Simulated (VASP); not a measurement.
# TiRe (Pm-3m) in VASP: notebook, part 2 of 2

VASP 6.6.1. Earlier steps stand in the parts before.

**3. Relaxation of cell and atoms, r2SCAN, target pressure 10 GPa, at which the enthalpy is minimised**

POSCAR reads:

```
TiRe
1.0
    3.1180000000      0.0000000000      0.0000000000
    0.0000000000      3.1180000000      0.0000000000
    0.0000000000      0.0000000000      3.1180000000
Ti Re
1 1
Direct
    0.5000000000      0.5000000000      0.5000000000
    0.0000000000      0.0000000000      0.0000000000
```

INCAR.step1 reads:

```
SYSTEM = TiRe
PREC     = Accurate       ! precision mode
ENCUT    = 600            ! plane-wave cutoff, eV
ISMEAR   = -1             ! smearing method
SIGMA    = 0.15           ! smearing width, eV
LREAL    = .False.        ! projectors in reciprocal space
LASPH    = .True.         ! aspherical terms in the spheres
NELM     = 80             ! most SCF steps
GGA      = PE             ! functional
ALGO     = Normal         ! electronic algorithm
EDIFF    = 1E-4           ! SCF threshold, eV
LWAVE    = .True.         ! write WAVECAR
LCHARG   = .False.        ! write CHGCAR
```

INCAR.step2 reads:

```
SYSTEM = TiRe
PREC     = Accurate       ! precision mode
ENCUT    = 600            ! plane-wave cutoff, eV
EDIFF    = 1E-7           ! SCF threshold, eV
ISMEAR   = -1             ! smearing method
SIGMA    = 0.15           ! smearing width, eV
LREAL    = .False.        ! projectors in reciprocal space
LASPH    = .True.         ! aspherical terms in the spheres
NELM     = 80             ! most SCF steps
ALGO     = Normal         ! electronic algorithm
ISIF     = 3              ! what is computed and relaxed
LWAVE    = .False.        ! write WAVECAR
LCHARG   = .False.        ! write CHGCAR
METAGGA  = R2SCAN         ! meta-GGA
LMIXTAU  = .True.       
IBRION   = 2              ! ionic algorithm
NSW      = 80             ! ionic steps
EDIFFG   = -0.01          ! ionic threshold
PSTRESS  = 100.0        
ISTART   = 1
```

KPOINTS reads:

```
regular mesh
0
Gamma
  9 9 9
  0 0 0
```

Potentials or basis: VASP PAW PBE potentials, release 64 (Ti_sv, Re).

Started as:

```console
> cat potpaw_PBE.64/Ti_sv/POTCAR potpaw_PBE.64/Re/POTCAR > POTCAR
> cp INCAR.step1 INCAR
> mpirun -np 1 vasp_std > vasp.out
> cp INCAR.step2 INCAR
> mpirun -np 1 vasp_std > vasp.out
```

OUTCAR:

```text
SYSTEM = TiRe
   PREC = Accurate
   ENCUT = 600
   EDIFF = 1E-7
   ISMEAR = -1
   LREAL = .False.
   LASPH = .True.
   NELM = 80
   ISIF = 3
   METAGGA = R2SCAN
   IBRION = 2
   NSW = 80
   EDIFFG = -0.01
   PSTRESS = 100.0
   ISTART = 1

 ion  position               nearest neighbor table
   1  0.500  0.500  0.500-   2 2.70   2 2.70   2 2.70   2 2.70   2 2.70   2 2.70   2 2.70   2 2.70

   2  0.000  0.000  0.000-   1 2.70   1 2.70   1 2.70   1 2.70   1 2.70   1 2.70   1 2.70   1 2.70

  LATTYP: Found a simple cubic cell.
 ALAT       =     3.1180000000

  Lattice vectors:

 A1 = (   3.1180000000,   0.0000000000,   0.0000000000)
 A2 = (   0.0000000000,   3.1180000000,   0.0000000000)
 A3 = (   0.0000000000,   0.0000000000,   3.1180000000)

Analysis of symmetry for initial positions (statically):
=====================================================================
 Subroutine PRICEL returns:
 Original cell was already a primitive cell.

[... 224 lines left out ...]
      6       4.6109      2.00000
      7       4.6109      2.00000
      8      10.0643      1.56520
      9      10.0643      1.56520
     10      10.0643      1.56520
     11      13.9136      0.00000
     12      13.9136      0.00000
     13      16.2811      0.00000
[... 557 lines left out ...]
--------------------------------------- Ionic step        7  -------------------------------------------

 number of electron      18.9999998 magnetization

 Free energy of the ion-electron system (eV)
  ---------------------------------------------------
  ext. energy  EPLUGINS =         0.00000000
  ---------------------------------------------------
  free energy    TOTEN  =       -66.32661219 eV

  energy without entropy =      -66.21823391  energy(sigma->0) =      -66.27242305

 E-fermi :   8.6427     XC(G=0): -14.2708

 val. band max:        8.5797865003   @ k =   0.0000   0.0000   0.0000
 cond. band min:       8.6975695436   @ k =   0.1111   0.0000   0.0000
 fundamental gap:      0.1177830433
 Fermi energy:         8.6427369259

 k-point     1 :       0.0000    0.0000    0.0000
  band No.  band energies     occupation
      1     -49.6739      2.00000
      2     -24.8007      2.00000
      3     -24.8007      2.00000
      4     -24.8007      2.00000
      5       0.3813      2.00000
      6       4.0083      2.00000
      7       4.0083      2.00000
      8       8.5798      1.20682
      9       8.5798      1.20682
     10       8.5798      1.20681
     11      11.9729      0.00000
     12      11.9729      0.00000
     13      13.8562      0.00000
[... 401 lines left out ...]
  energy  without entropy=      -66.2182339055  energy(sigma->0) =      -66.27242305

  enthalpy is  TOTEN    =       -64.5234842662 eV   P V=        1.8031279244

 reached required accuracy - stopping structural energy minimisation
```

OUTCAR.step1:

```text
SYSTEM = TiRe
   PREC = Accurate
   ENCUT = 600
   ISMEAR = -1
   LREAL = .False.
   LASPH = .True.
[... 606 lines left out ...]
      1.55900      1.55900      1.55900         0.000000      0.000000      0.000000
      0.00000      0.00000      0.00000         0.000000      0.000000      0.000000
 -----------------------------------------------------------------------------------
    total drift:                                0.000000      0.000000      0.000000

  FREE ENERGIE OF THE ION-ELECTRON SYSTEM (eV)
  ---------------------------------------------------
  free  energy   TOTEN  =       -21.1105959110 eV

  energy  without entropy=      -20.9888340937  energy(sigma->0) =      -21.04971500
```

Run time: 10 min. Hardware: 1 thread of Intel Xeon (Emerald Rapids), shared host; peak memory 0.18 GiB.

What came out:

```
Free energy                                                : -66.3266 eV
Relaxed volume                                             : 14.44 Å³/atom
Relaxed cell                                               : a = 3.068 Å, b = 3.068 Å, c = 3.068 Å, α = 90.00°, β = 90.00°, γ = 90.00°
Space group after relaxing (to 0.1 Å)                      : Pm-3m (No. 221)
Energy change on relaxing (the run minimises the enthalpy) : +16.1 meV/atom
Ionic steps                                                : 7
Pressure after relaxing                                    : 10.0 GPa
Band gap on the k mesh                                     : zero (an odd number of electrons rules out a gap without spin polarisation)
```

The path:
```tsv
step	energy change (eV)	largest force (eV/Å)	pressure (GPa)	volume (Å³)
1	0.0000	0.0000	-2.28	30.31
2	0.6713	0.0000	54.77	25.50
3	0.0281	0.0000	9.38	28.96
4	0.0314	0.0000	9.89	28.90
5	0.0332	0.0000	10.15	28.87
6	0.0302	0.0000	9.77	28.92
7	0.0321	0.0000	10.00	28.89
```

Final structure:
```yaml
crystal:
  lattice:
    - [3.06840, 0.00000, 0.00000]
    - [0.00000, 3.06840, 0.00000]
    - [0.00000, 0.00000, 3.06840]
  atoms:
    - { symbol: Ti, position: [0.50000, 0.50000, 0.50000] }
    - { symbol: Re, position: [0.00000, 0.00000, 0.00000] }
```

Levels at points of the mesh, in eV from the Fermi level:
| k point | band 6 | band 7 | band 8 | band 9 | band 10 | band 11 | band 12 | band 13 |
| --- | --- | --- | --- | --- | --- | --- | --- | --- |
| (0.00, 0.00, 0.00) | -4.63 | -4.63 | -0.06 | -0.06 | -0.06 | 3.33 | 3.33 | 5.21 |

Caveat: the cell is relaxed towards a set pressure, so the run minimises the enthalpy, not the energy; the PAW data sets were made with another functional, which shifts forces and pressure a little; spin-orbit coupling is left out, which moves the levels of the heavy elements.

The gap in the log of VASP goes by the Fermi energy; the results here count the filled bands.